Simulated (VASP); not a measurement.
# HfV2 (Fd-3m) in VASP: single point with r2SCAN

Aim: the single point of HfV2 with r2SCAN.

All numbers are computed with VASP 6.6.1; they aren't measurements. Logs are shortened: lines on timing, memory, paths and dates and some standing lists are left out, and cuts for length are marked.

### 1 The cell of the first run

It takes space group Fd-3m (No. 227, cubic). The conventional cell has a = 7.304 Å, b = 7.304 Å, c = 7.304 Å, α = 90.00°, β = 90.00°, γ = 90.00°. V (site symmetry -3m) has 6 V at 2.58 Å and 6 Hf at 3.03 Å within 3.4 Å. Within 4.0 Å of Hf (site symmetry -43m) lie 12 V at 3.03 Å and 4 Hf at 3.16 Å.

### 2 Single point, r2SCAN

The input, POSCAR:

```
HfV2
1.0
    0.0000000000      3.6520349494      3.6520349494
    3.6520349494      0.0000000000      3.6520349494
    3.6520349494      3.6520349494      0.0000000000
V Hf
4 2
Direct
    0.6250000000      0.6250000000      0.6250000000
    0.1250000000      0.6250000000      0.6250000000
    0.6250000000      0.6250000000      0.1250000000
    0.6250000000      0.1250000000      0.6250000000
    0.0000000000      0.0000000000      0.0000000000
    0.2500000000      0.2500000000      0.2500000000
```

The input, INCAR.step1:

```
SYSTEM = HfV2
PREC = Accurate
ENCUT = 550
ISMEAR = -1
SIGMA = 0.1
LREAL = .False.
LASPH = .True.
NELM = 120
NBANDS = 45
GGA = PE
ALGO = Normal
EDIFF = 1E-5
LWAVE = .True.
LCHARG = .False.
GGA_COMPAT = .False.
```

The input, INCAR.step2:

```
SYSTEM = HfV2
PREC = Accurate
ENCUT = 550
EDIFF = 1E-6
ISMEAR = -1
SIGMA = 0.1
LREAL = .False.
LASPH = .True.
NELM = 120
ALGO = Normal
ISIF = 2
LWAVE = .False.
LCHARG = .True.
METAGGA = R2SCAN
LMIXTAU = .True.
LELF = .True.
LVHAR = .True.
NBANDS = 45
ISTART = 1
GGA_COMPAT = .False.
```

The input, KPOINTS:

```
Automatic mesh
0
Gamma
  8 8 8
  0 0 0
```

Potentials or basis: VASP PAW PBE potentials, release 64 (V_sv, Hf_pv).

On the command line:

```
cat potpaw_PBE.64/V_sv/POTCAR potpaw_PBE.64/Hf_pv/POTCAR > POTCAR
cp INCAR.step1 INCAR
mpirun -np 1 vasp_std > vasp.out
cp INCAR.step2 INCAR
mpirun -np 1 vasp_std > vasp.out
```

OUTCAR:

```text
SYSTEM = HfV2
   PREC = Accurate
   ENCUT = 550
   EDIFF = 1E-6
   ISMEAR = -1
   LREAL = .False.
   LASPH = .True.
   NELM = 120
   ISIF = 2
   METAGGA = R2SCAN
   ISTART = 1

 ion  position               nearest neighbor table
   1  0.625  0.625  0.625-   2 2.58   3 2.58   4 2.58   3 2.58   4 2.58   2 2.58   6 3.03   5 3.03
                             6 3.03   5 3.03   6 3.03   5 3.03
   2  0.125  0.625  0.625-   1 2.58   3 2.58   4 2.58   1 2.58   3 2.58   4 2.58   6 3.03   5 3.03
                             5 3.03   6 3.03   5 3.03   6 3.03
   3  0.625  0.625  0.125-   1 2.58   1 2.58   2 2.58   4 2.58   4 2.58   2 2.58   6 3.03   5 3.03
                             6 3.03   5 3.03   6 3.03   5 3.03
   4  0.625  0.125  0.625-   1 2.58   3 2.58   1 2.58   2 2.58   3 2.58   2 2.58   6 3.03   5 3.03
                             6 3.03   5 3.03   6 3.03   5 3.03
   5  0.000  0.000  0.000-   1 3.03   1 3.03   1 3.03   2 3.03   3 3.03   4 3.03   4 3.03   2 3.03
                             4 3.03   3 3.03   2 3.03   3 3.03   6 3.16   6 3.16   6 3.16   6 3.16
   6  0.250  0.250  0.250-   2 3.03   3 3.03   4 3.03   1 3.03   1 3.03   1 3.03   2 3.03   2 3.03
                             3 3.03   4 3.03   3 3.03   4 3.03   5 3.16   5 3.16   5 3.16   5 3.16

  LATTYP: Found a face centered cubic cell.
 ALAT       =     7.3040698988

  Lattice vectors:

 A1 = (   0.0000000000,   3.6520349494,   3.6520349494)
 A2 = (   3.6520349494,   0.0000000000,   3.6520349494)
 A3 = (   3.6520349494,   3.6520349494,   0.0000000000)

Analysis of symmetry for initial positions (statically):
=====================================================================
 Subroutine PRICEL returns:
 Original cell was already a primitive cell.

 Routine SETGRP: Setting up the symmetry group for a
 face centered cubic supercell.

 Subroutine GETGRP returns: Found 48 space group operations
 (whereof 24 operations were pure point group operations)
 out of a pool of 48 trial point group operations.

The static configuration has the point symmetry T_d .
 The point group associated with its full space group is O_h .

Analysis of symmetry for dynamics (positions and initial velocities):
=====================================================================
 Subroutine PRICEL returns:
 Original cell was already a primitive cell.

 Routine SETGRP: Setting up the symmetry group for a
 face centered cubic supercell.

 Subroutine GETGRP returns: Found 48 space group operations
 (whereof 24 operations were pure point group operations)
 out of a pool of 48 trial point group operations.

The dynamic configuration has the point symmetry T_d .
 The point group associated with its full space group is O_h .

 Subroutine INISYM returns: Found 48 space group operations
 (whereof 24 operations are pure point group operations),
 and found     1 'primitive' translations

----------------------------------------------------------------------------------------

                                     Primitive cell

  volume of cell :      97.4170

  direct lattice vectors                    reciprocal lattice vectors
     0.000000000  3.652034949  3.652034949    -0.136909971  0.136909971  0.136909971
     3.652034949  0.000000000  3.652034949     0.136909971 -0.136909971  0.136909971
     3.652034949  3.652034949  0.000000000     0.136909971  0.136909971 -0.136909971

  length of vectors
     5.164757356  5.164757356  5.164757356     0.237135026  0.237135026  0.237135026

  position of ions in fractional coordinates (direct lattice)
     0.625000000  0.625000000  0.625000000
     0.125000000  0.625000000  0.625000000
     0.625000000  0.625000000  0.125000000
     0.625000000  0.125000000  0.625000000
     0.000000000  0.000000000  0.000000000
     0.250000000  0.250000000  0.250000000

  ion indices of the primitive-cell ions
   primitive index   ion index
                 1           1
                 2           2
                 3           3
                 4           4
                 5           5
                 6           6

----------------------------------------------------------------------------------------

 KPOINTS: Automatic mesh

Automatic generation of k-mesh.
 Grid dimensions read from file:
 generate k-points for:    8    8    8

 Generating k-lattice:

  Cartesian coordinates                     Fractional coordinates (reciprocal lattice)
    -0.017113746  0.017113746  0.017113746     0.125000000  0.000000000  0.000000000
     0.017113746 -0.017113746  0.017113746     0.000000000  0.125000000  0.000000000
     0.017113746  0.017113746 -0.017113746     0.000000000  0.000000000  0.125000000

  Length of vectors
     0.029641878  0.029641878  0.029641878

  Shift w.r.t. Gamma in fractional coordinates (k-lattice)
     0.000000000  0.000000000  0.000000000

 Subroutine IBZKPT returns following result:
 ===========================================

 Found     29 irreducible k-points:

 Following reciprocal coordinates:
            Coordinates               Weight
  0.000000  0.000000  0.000000      1.000000
  0.125000  0.000000  0.000000      8.000000
  0.250000  0.000000  0.000000      8.000000
  0.375000  0.000000  0.000000      8.000000
  0.500000  0.000000  0.000000      4.000000
  0.125000  0.125000  0.000000      6.000000
[... 16 lines left out ...]
  0.500000  0.250000  0.125000     48.000000
 -0.375000  0.250000  0.125000     24.000000
 [... further k-points ...]
   k-points           NKPTS =     29   k-points in BZ     NKDIM =     29   number of bands    NBANDS=     45
   number of dos      NEDOS =    301   number of ions     NIONS =      6
   total plane-waves  NPLWV =  64000
   dimension x,y,z NGX =    40 NGY =   40 NGZ =   40
   dimension x,y,z NGXF=    80 NGYF=   80 NGZF=   80
   ions per type =               4   2
   NGX,Y,Z   is equivalent  to a cutoff of  12.88, 12.88, 12.88 a.u.
   NGXF,Y,Z  is equivalent  to a cutoff of  25.75, 25.75, 25.75 a.u.
 SYSTEM =  HfV2
   PREC   = accura    normal or accurate (medium, high low for compatibility)
   ISTART =      1    job   : 0-new  1-cont  2-samecut
   ICHARG =      0    charge: 1-file 2-atom 10-const
   ISPIN  =      1    spin polarized calculation?
   LNONCOLLINEAR =      F non collinear calculations
   LSORBIT =      F    spin-orbit coupling
   LASPH  =      T    aspherical Exc in radial PAW
   ENCUT  =  550.0 eV  40.42 Ry    6.36 a.u.   9.88  9.88  9.88*2*pi/ulx,y,z
   NELM   =    120;   NELMIN=  2; NELMDL=  0     # of ELM steps
   EDIFF  = 0.1E-05   stopping-criterion for ELM
   LREAL  =      F    real-space projection
   EDIFFG = 0.1E-04   stopping-criterion for IOM
   NSW    =      0    number of steps for IOM
   IBRION =     -1    ionic relax: 0-MD 1-quasi-New 2-CG
   NFREE  =      0    steps in history (QN), initial steepest desc. (CG)
   ISIF   =      2    stress and relaxation
   ISYM   =      2    0-nonsym 1-usesym 2-fastsym
   POTIM  = 0.5000    time-step for ionic-motion
   TEBEG  =    0.0;   TEEND  =   0.0 temperature during run
   PSTRESS=    0.0 pullay stress
   NELECT =      72.0000    total number of electrons
   NUPDOWN=      -1.0000    fix difference up-down
   EMIN   =  10.00;   EMAX   =-10.00  energy-range for DOS
   EFERMI =   0.00;   METHOD = LEGACY
   ISMEAR =    -1;   SIGMA  =   0.10  broadening in eV -4-tet -1-fermi 0-gaus
   EFERMI_NEDOS =   21; number of points for ismear=-14 and -15
   IALGO  =     38    algorithm
   IMIX   =      4    mixing-type and parameters
     AMIX     =   0.40;   BMIX     =  1.00
     AMIX_MAG =   1.60;   BMIX_MAG =  1.00
  volume/ion in A,a.u.               =      16.24       109.57
  Fermi-wavevector in a.u.,A,eV,Ry     =   1.480156  2.797089 29.808473  2.190861
  Thomas-Fermi vector in A             =   2.594225
   LORBIT       =      0    0 simple, 1 ext, 2 COOP (PROOUT), +10 PAW based schemes
   METAGGA = R2SCAN    functional components
   LHFCALC =     F    Hartree Fock is set to
   AEXX    =    0.0000 exact exchange contribution
   IVDW    =     0    specifies the selected vdW correction
   LEPSILON=     F    determine dielectric tensor
   LRPA    =     F    only Hartree local field effects (RPA)
 non-spin polarized calculation
  energy-cutoff  :      550.00
  volume of cell :       97.42
 maximum number of plane-waves:      2884
   NGX = 19   NGY = 19   NGZ = 19

 number of electron      71.9999976 magnetization

 Free energy of the ion-electron system (eV)
  ---------------------------------------------------
  ext. energy  EPLUGINS =         0.00000000
  ---------------------------------------------------
  free energy    TOTEN  =      -146.69887225 eV

  energy without entropy =     -146.25812377  energy(sigma->0) =     -146.47849801

 E-fermi :   7.1700     XC(G=0): -13.2834

 val. band max:        7.1581060649   @ k =   0.5000   0.1250   0.0000
 cond. band min:       7.1706717178   @ k =  -0.3750   0.3750   0.0000
 fundamental gap:      0.0125656529
 Fermi energy:         7.1699672351

 k-point     1 :       0.0000    0.0000    0.0000
  band No.  band energies     occupation
      1     -58.8764      2.00000
      2     -58.6883      2.00000
      3     -58.6883      2.00000
      4     -58.6883      2.00000
      5     -32.2033      2.00000
      6     -31.7605      2.00000
[... 37 lines left out ...]
     44       9.6282      0.00000
     45       9.6282      0.00000

 k-point     2 :       0.1250    0.0000    0.0000
  band No.  band energies     occupation
      1     -58.8712      2.00000
      2     -58.6937      2.00000
      3     -58.6883      2.00000
      4     -58.6883      2.00000
      5     -32.1781      2.00000
      6     -31.7529      2.00000
[... 37 lines left out ...]
     44       9.6087      0.00000
     45       9.6645      0.00000

 k-point     3 :       0.2500    0.0000    0.0000
  band No.  band energies     occupation
      1     -58.8570      2.00000
      2     -58.7083      2.00000
      3     -58.6883      2.00000
      4     -58.6883      2.00000
      5     -32.1138      2.00000
      6     -31.7246      2.00000
[... 37 lines left out ...]
     44       9.5623      0.00000
     45       9.7679      0.00000

 k-point     4 :       0.3750    0.0000    0.0000
  band No.  band energies     occupation
      1     -58.8393      2.00000
      2     -58.7265      2.00000
      3     -58.6883      2.00000
      4     -58.6883      2.00000
      5     -32.0462      2.00000
      6     -31.7028      2.00000
[... 901 lines left out ...]
     44       9.8172      0.00000
     45       9.9239      0.00000

 k-point    23 :       0.5000    0.2500    0.1250
  band No.  band energies     occupation
      1     -58.8264      2.00000
      2     -58.7395      2.00000
      3     -58.6884      2.00000
      4     -58.6884      2.00000
      5     -31.9816      2.00000
      6     -31.7203      2.00000
[... 37 lines left out ...]
     44       9.8969      0.00000
     45      10.0164      0.00000

 k-point    24 :      -0.3750    0.2500    0.1250
  band No.  band energies     occupation
      1     -58.8163      2.00000
      2     -58.7498      2.00000
      3     -58.6884      2.00000
      4     -58.6884      2.00000
      5     -31.9489      2.00000
      6     -31.7015      2.00000
[... 37 lines left out ...]
     44       9.9396      0.00000
     45      10.0899      0.00000

 [... further k-points ...]

------------------------ aborting loop because EDIFF is reached ----------------------------------------

  FORCE on cell =-STRESS in cart. coord.  units (eV):
  Direction    XX          YY          ZZ          XY          YZ          ZX
  --------------------------------------------------------------------------------------
  -------------------------------------------------------------------------------------
  Total        0.0084996      0.0084996      0.0084996      0.0000000      0.0000000      0.0000000
  in kB        0.1397892      0.1397892      0.1397892      0.0000000      0.0000000      0.0000000
  external PRESSURE =       0.1397892 kB  Pullay stress =       0.0000000 kB

 VOLUME and BASIS-vectors are now :
 -----------------------------------------------------------------------------
  energy-cutoff  :      550.00
  volume of cell :       97.42
      direct lattice vectors                 reciprocal lattice vectors
     0.000000000  3.652034949  3.652034949    -0.136909971  0.136909971  0.136909971
     3.652034949  0.000000000  3.652034949     0.136909971 -0.136909971  0.136909971
     3.652034949  3.652034949  0.000000000     0.136909971  0.136909971 -0.136909971

 POSITION                                       TOTAL-FORCE (eV/Angst)
 -----------------------------------------------------------------------------------
      4.56504      4.56504      4.56504         0.000000     -0.000000     -0.000000
      4.56504      2.73903      2.73903         0.000000     -0.000000     -0.000000
      2.73903      2.73903      4.56504         0.000000     -0.000000     -0.000000
      2.73903      4.56504      2.73903         0.000000     -0.000000     -0.000000
      0.00000      0.00000      0.00000        -0.000000     -0.000000     -0.000000
      1.82602      1.82602      1.82602         0.000000      0.000000      0.000000
 -----------------------------------------------------------------------------------
    total drift:                                0.000000      0.000000      0.000000

  FREE ENERGIE OF THE ION-ELECTRON SYSTEM (eV)
  ---------------------------------------------------
  free  energy   TOTEN  =      -146.6988722466 eV

  energy  without entropy=     -146.2581237704  energy(sigma->0) =     -146.47849801
```

Wall time 16 min (1 thread of Intel Xeon 8259CL, shared host); peak memory 0.32 GiB.

Results:

```yaml
Free_energy: -146.6989 eV
Pressure: 0.0 GPa
Band_gap_on_the_k_mesh: zero (bands 36 and 37 overlap by 0.59 eV)
```

Caveat: the PAW data sets were made with another functional, which shifts forces and pressure a little; spin-orbit coupling is left out, which moves the levels of the heavy elements.
